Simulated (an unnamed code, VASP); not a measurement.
# ZrO2 (Cubic zirconia) in two plane-wave programs, part 2 of 3

Aim: how closely do two programs agree when they are given the same cell, functional and k mesh? The cell is taken from a series of runs on this material, whose earlier steps may have relaxed, scaled, displaced or heated it; both programs get it as it stands.

VASP 6.6.1 and the unnamed code.

So far: Starting point; the unnamed code: zone-centre phonons, PBE.

## 3. VASP: zone-centre phonons, PBE

Level of this step: PBE; plane waves and PAW (O, Zr_sv) (VASP).

The same cell, functional and mesh now go to VASP, with its own data sets.

Lines of VASP's logs that name or quote its potential files are left out.

Contents of INCAR:

```
SYSTEM = ZrO2
PREC = Accurate
ENCUT = 600
EDIFF = 1E-08
NELM = 120
ISMEAR = 0
SIGMA = 0.01
LREAL = .FALSE.
ALGO = Normal
GGA = PE
NBANDS = 18
LASPH = .TRUE.
LORBIT = 11
LWAVE = .FALSE.
LCHARG = .FALSE.
ISIF = 2
IBRION = 8
LEPSILON = .TRUE.
GGA_COMPAT = .FALSE.
EFERMI = MIDGAP
KPAR = 2
```

Contents of POSCAR:

```
ZrO2
1.0
    0.0000000000      2.6081101314      2.6081101314
    2.6081101314      0.0000000000      2.6081101314
    2.6081101314      2.6081101314      0.0000000000
O Zr
2 1
Direct
    0.2500000000      0.2500000000      0.2500000000
    0.7500000000      0.7500000000      0.7500000000
    0.0000000000      0.0000000000      0.0000000000
```

Contents of KPOINTS:

```
Automatic mesh
0
Gamma
8 8 8
0 0 0
```

Potentials, in the order of the species: O and Zr_sv (PBE family, release 64).

Command:

```console
> mpirun -np 2 vasp_std
```

Log:

```text
[banner, memory and clock lines left out]
running    2 mpi-ranks, on    1 nodes
 distrk:  each k-point on    1 cores,    2 groups
 distr:  one band on    1 cores,    1 groups

 POSCAR found type information on POSCAR O Zr
 POSCAR found :  2 types and       3 ions
 LDA part: xc-table for (Slater+PW92), standard interpolation
 POSCAR, INCAR and KPOINTS ok, starting setup
 FFT: planning ... GRIDC
 FFT: planning ... GRID_SOFT
 FFT: planning ... GRID
 WAVECAR not read
 entering main loop
       N       E                     dE             d eps       ncg     rms          rms(c)
DAV:   1     0.198000357169E+03    0.19800E+03   -0.15554E+04  1044   0.153E+03
DAV:   2    -0.248603211205E+02   -0.22286E+03   -0.21641E+03  1286   0.369E+02
DAV:   3    -0.347796867500E+02   -0.99194E+01   -0.98795E+01  1478   0.752E+01
DAV:   4    -0.350379649736E+02   -0.25828E+00   -0.25804E+00  1464   0.920E+00
DAV:   5    -0.350421181830E+02   -0.41532E-02   -0.41529E-02  1308   0.111E+00    0.212E+01
DAV:   6    -0.286317155342E+02    0.64104E+01   -0.27483E+01  1074   0.411E+01    0.737E+00
DAV:   7    -0.285412255463E+02    0.90490E-01   -0.15076E+00  1412   0.891E+00    0.559E+00
DAV:   8    -0.284979432100E+02    0.43282E-01   -0.23515E-01  1106   0.465E+00    0.640E-01
DAV:   9    -0.284975724847E+02    0.37073E-03   -0.15054E-02  1404   0.971E-01    0.415E-01
DAV:  10    -0.284993520790E+02   -0.17796E-02   -0.40565E-03  1104   0.655E-01    0.156E-01
DAV:  11    -0.284994975959E+02   -0.14552E-03   -0.15321E-03  1098   0.357E-01    0.194E-01
DAV:  12    -0.284993587943E+02    0.13880E-03   -0.55216E-04  1146   0.208E-01    0.174E-02
DAV:  13    -0.284993574394E+02    0.13550E-05   -0.96738E-06  1258   0.288E-02    0.522E-03
DAV:  14    -0.284993579614E+02   -0.52205E-06   -0.14052E-06  1132   0.758E-03    0.475E-03
DAV:  15    -0.284993579280E+02    0.33376E-07   -0.15011E-07  1272   0.357E-03    0.412E-04
DAV:  16    -0.284993579466E+02   -0.18577E-07   -0.75259E-09   910   0.585E-04    0.889E-05
DAV:  17    -0.284993579531E+02   -0.64742E-08   -0.15565E-09   578   0.296E-04
   1 F= -.28499358E+02 E0= -.28499358E+02  d E =0.000000E+00
 Linear response reoptimize wavefunctions to high precision
DAV:   1    -0.284993579528E+02    0.23647E-09   -0.50726E-10   654   0.136E-04
DAV:   2    -0.284993579529E+02   -0.21828E-10   -0.20242E-10   528   0.694E-05
 Linear response G [H, r] |phi>, progress :
  Direction:   1
       N       E                     dE             d eps       ncg     rms
RMM:   1    -0.899309485419E+02   -0.89931E+02    0.68366E+02  2268   0.158E+02
RMM:   2    -0.915156103376E+02   -0.15847E+01   -0.17873E+01  1865   0.286E+01
RMM:   3    -0.931092931223E+02   -0.15937E+01   -0.10651E+01  2375   0.979E+00
RMM:   4    -0.933318197078E+02   -0.22253E+00   -0.16015E+00  2448   0.402E+00
RMM:   5    -0.933823191550E+02   -0.50499E-01   -0.32169E-01  2426   0.165E+00
RMM:   6    -0.933919908031E+02   -0.96716E-02   -0.69442E-02  2466   0.739E-01
RMM:   7    -0.933950648957E+02   -0.30741E-02   -0.19404E-02  2382   0.296E-01
RMM:   8    -0.933945482533E+02    0.51664E-03    0.94172E-02  2415   0.148E-01
RMM:   9    -0.933948359548E+02   -0.28770E-03    0.49840E-02  2418   0.758E-02
RMM:  10    -0.933945275874E+02    0.30837E-03    0.30052E-02  2431   0.406E-02
RMM:  11    -0.933945454494E+02   -0.17862E-04    0.16838E-02  2397   0.220E-02
RMM:  12    -0.933945245919E+02    0.20857E-04    0.11018E-02  2351   0.124E-02
RMM:  13    -0.933945293963E+02   -0.48043E-05    0.66252E-03  2265   0.704E-03
RMM:  14    -0.933945242204E+02    0.51758E-05    0.41432E-03  2130   0.420E-03
[...]
RMM:  18    -0.933945267904E+02    0.52338E-06    0.58050E-04  1599   0.820E-04
RMM:  19    -0.933945273485E+02   -0.55803E-06    0.30454E-04  1556   0.646E-04
RMM:  20    -0.933945272003E+02    0.14820E-06    0.21737E-04  1470   0.544E-04
RMM:  21    -0.933945274434E+02   -0.24319E-06    0.11084E-04  1379   0.486E-04
RMM:  22    -0.933945274140E+02    0.29431E-07    0.89801E-05  1321   0.454E-04
RMM:  23    -0.933945274652E+02   -0.51184E-07    0.52662E-05  1274   0.433E-04
RMM:  24    -0.933945274327E+02    0.32548E-07    0.46473E-05  1225   0.424E-04
RMM:  25    -0.933945274678E+02   -0.35103E-07    0.35637E-05  1180   0.416E-04
 Linear response G [H, r] |phi>, progress :
  Direction:   2
       N       E                     dE             d eps       ncg     rms
RMM:   1    -0.879219526850E+02   -0.87922E+02    0.68504E+02  2255   0.157E+02
RMM:   2    -0.892156513775E+02   -0.12937E+01   -0.15917E+01  1855   0.274E+01
RMM:   3    -0.906952247912E+02   -0.14796E+01   -0.93658E+00  2355   0.915E+00
RMM:   4    -0.909162805226E+02   -0.22106E+00   -0.14596E+00  2443   0.370E+00
[...]
RMM:  11    -0.516052225627E+00   -0.18103E-04   -0.35479E-05  4726   0.387E-03    0.387E-04
RMM:  12    -0.516055532789E+00   -0.33072E-05   -0.21112E-05  4765   0.191E-03    0.155E-04
RMM:  13    -0.516052811858E+00    0.27209E-05   -0.13339E-05  4653   0.977E-04    0.716E-05
RMM:  14    -0.516053319798E+00   -0.50794E-06   -0.80971E-06  4187   0.500E-04    0.413E-05
RMM:  15    -0.516053423411E+00   -0.10361E-06   -0.51605E-06  3823   0.265E-04    0.317E-05
RMM:  16    -0.516053607510E+00   -0.18410E-06   -0.31480E-06  3144   0.152E-04    0.254E-05
[...]
change of polarisation eV/A/(eV/A) component  2 :     0.001     0.964    -0.005
 dielectric tensor                  component  2 :     0.007     5.918    -0.025
 Linear response to external field, progress :
  Direction:   3
       N       E                     dE             d eps       ncg     rms          rms(c)
RMM:   1    -0.469798319740E+00   -0.46980E+00   -0.20877E+00  4680   0.405E+00
RMM:   2    -0.489555553331E+00   -0.19757E-01   -0.36445E-02  3934   0.903E-01    0.103E+00
RMM:   3    -0.488157512528E+00    0.13980E-02   -0.20557E-02  3996   0.819E-01    0.590E-01
RMM:   4    -0.507582863767E+00   -0.19425E-01   -0.10709E-02  4017   0.822E-01    0.128E-01
RMM:   5    -0.514378813481E+00   -0.67959E-02   -0.38588E-03  4431   0.294E-01    0.328E-02
RMM:   6    -0.515270072533E+00   -0.89126E-03   -0.10525E-03  4659   0.127E-01    0.223E-02
RMM:   7    -0.516014093000E+00   -0.74402E-03   -0.20373E-04  4630   0.616E-02    0.500E-03
RMM:   8    -0.515974307035E+00    0.39786E-04   -0.10510E-04  4814   0.279E-02    0.288E-03
RMM:   9    -0.516016042644E+00   -0.41736E-04   -0.53379E-05  4840   0.134E-02    0.179E-03
RMM:  10    -0.516032426988E+00   -0.16384E-04   -0.50835E-05  4960   0.682E-03    0.132E-03
RMM:  11    -0.516050735347E+00   -0.18308E-04   -0.33536E-05  4750   0.391E-03    0.225E-04
RMM:  12    -0.516054897953E+00   -0.41626E-05   -0.21115E-05  4893   0.194E-03    0.178E-04
RMM:  13    -0.516052711789E+00    0.21862E-05   -0.12079E-05  4691   0.979E-04    0.371E-05
RMM:  14    -0.516053050511E+00   -0.33872E-06   -0.74881E-06  4242   0.508E-04    0.289E-05
RMM:  15    -0.516052796769E+00    0.25374E-06   -0.44986E-06  3988   0.281E-04    0.174E-05
RMM:  16    -0.516052649868E+00    0.14690E-06   -0.27725E-06  3171   0.156E-04    0.276E-05
RMM:  17    -0.516052727889E+00   -0.78021E-07   -0.17210E-06  2817   0.972E-05    0.197E-05
RMM:  18    -0.516052792597E+00   -0.64707E-07   -0.10507E-06  2581   0.710E-05    0.134E-05
RMM:  19    -0.516052907679E+00   -0.11508E-06   -0.63856E-07  2436   0.603E-05    0.270E-06
 change of polarisation eV/A/(eV/A) component  3 :     0.001     0.003     0.964
 dielectric tensor                  component  3 :     0.004     0.016     5.918
 Linear response DOF=           2
 Linear response progress:
  Degree of freedom:   1/  2
       N       E                     dE             d eps       ncg     rms          rms(c)
RMM:   1    -0.376977692598E+00   -0.37698E+00    0.19618E-01  7479   0.350E+00
RMM:   2    -0.364915550717E+00    0.12062E-01   -0.11444E-02  6146   0.677E-01    0.169E-01
RMM:   3    -0.366475709752E+00   -0.15602E-02   -0.18861E-03  6716   0.232E-01    0.918E-02
RMM:   4    -0.368462651809E+00   -0.19869E-02   -0.78079E-04  6530   0.168E-01    0.216E-02
RMM:   5    -0.368582955783E+00   -0.12030E-03   -0.31944E-04  7713   0.624E-02    0.580E-03
RMM:   6    -0.368627892518E+00   -0.44937E-04   -0.50634E-05  8046   0.236E-02    0.364E-03
RMM:   7    -0.368610578867E+00    0.17314E-04   -0.10328E-05  7811   0.113E-02    0.110E-03
RMM:   8    -0.368623353906E+00   -0.12775E-04   -0.12336E-06  8062   0.530E-03    0.528E-04
RMM:   9    -0.368628055062E+00   -0.47012E-05   -0.34051E-06  8331   0.268E-03    0.164E-04
RMM:  10    -0.368627581420E+00    0.47364E-06   -0.27988E-06  8528   0.128E-03    0.656E-05
RMM:  11    -0.368627172145E+00    0.40928E-06   -0.68893E-07  8548   0.633E-04    0.330E-05
RMM:  12    -0.368627121857E+00    0.50288E-07   -0.82685E-07  8626   0.329E-04    0.188E-05
RMM:  13    -0.368627279393E+00   -0.15754E-06   -0.96009E-08  8505   0.177E-04    0.600E-06
RMM:  14    -0.368627260150E+00    0.19243E-07   -0.21048E-07  8773   0.944E-05    0.462E-06
RMM:  15    -0.368627302371E+00   -0.42221E-07   -0.43596E-08  8540   0.517E-05    0.138E-06
RMM:  16    -0.368627296677E+00    0.56939E-08   -0.45119E-08  8481   0.283E-05    0.112E-06
 first order change of Fermi-energy   0.61131E-04
 force on displaced ion       1 direction 1 :  -7.921   0.000   0.000
 Born effective charge ion    1 direction 1 :  -2.873   0.000   0.000
 Linear response progress:
  Degree of freedom:   2/  2
       N       E                     dE             d eps       ncg     rms          rms(c)
RMM:   1    -0.724986893185E+00   -0.72499E+00    0.18027E+00  2653   0.119E+01
RMM:   2    -0.689866650393E+00    0.35120E-01   -0.97939E-02  3309   0.211E+00    0.192E-01
RMM:   3    -0.690991389369E+00   -0.11247E-02   -0.29149E-02  3752   0.650E-01    0.740E-02
RMM:   4    -0.692559202452E+00   -0.15678E-02   -0.90578E-03  4766   0.279E-01    0.479E-02
RMM:   5    -0.692908738491E+00   -0.34954E-03   -0.70948E-04  4659   0.101E-01    0.203E-02
RMM:   6    -0.692889540169E+00    0.19198E-04   -0.13288E-04  4709   0.484E-02    0.130E-03
RMM:   7    -0.692875146209E+00    0.14394E-04   -0.37046E-05  5013   0.219E-02    0.198E-03
RMM:   8    -0.692879324293E+00   -0.41781E-05   -0.24306E-05  4979   0.116E-02    0.123E-03
RMM:   9    -0.692884628338E+00   -0.53040E-05   -0.76617E-06  5001   0.643E-03    0.468E-04
RMM:  10    -0.692885464832E+00   -0.83649E-06   -0.33520E-06  5131   0.391E-03    0.844E-05
RMM:  11    -0.692885883977E+00   -0.41914E-06   -0.39494E-06  5287   0.258E-03    0.240E-04
RMM:  12    -0.692886784263E+00   -0.90029E-06   -0.30222E-06  5008   0.176E-03    0.707E-05
RMM:  13    -0.692886379795E+00    0.40447E-06   -0.33968E-06  5182   0.122E-03    0.975E-05
RMM:  14    -0.692886379392E+00    0.40236E-09   -0.26187E-06  5181   0.894E-04    0.124E-04
[...]
RMM:  22    -0.692891442024E+00   -0.10493E-06   -0.90170E-07  5181   0.136E-04    0.840E-06
RMM:  23    -0.692891530953E+00   -0.88929E-07   -0.79222E-07  4996   0.109E-04    0.826E-06
RMM:  24    -0.692891518392E+00    0.12561E-07   -0.64817E-07  4544   0.875E-05    0.111E-05
RMM:  25    -0.692891636656E+00   -0.11826E-06   -0.55977E-07  4488   0.753E-05    0.101E-05
RMM:  26    -0.692891563911E+00    0.72745E-07   -0.45804E-07  4313   0.605E-05    0.147E-05
RMM:  27    -0.692891585747E+00   -0.21836E-07   -0.39085E-07  3632   0.488E-05    0.154E-05
RMM:  28    -0.692891593649E+00   -0.79019E-08   -0.32478E-07  3390   0.403E-05    0.165E-05
RMM:  29    -0.692891591995E+00    0.16544E-08   -0.27351E-07  2916   0.333E-05    0.175E-05
 first order change of Fermi-energy  -0.69961E-04
 force on displaced ion       3 direction 1 :  -1.877   0.000   0.000
 Born effective charge ion    3 direction 1 :   5.746   0.000   0.000
 Born effective charges drift removed
 Linear response finished
```

[end of part 2 of 3]

[Lines on the potential files, build, host, timing and source positions are cut from VASP's logs without a mark.]

[Logs are printed without paths, hosts, clocks, repeated set-up lines and the standing remarks that a program may print on its own settings, such as how far it seeks lower states.]

[Hosts, paths, dates, database ids (printed as entryN), source tags and the programs' standing remarks are cut or masked in the printed files.]

[VASP runs that did not converge can be left out without a line of their own.]
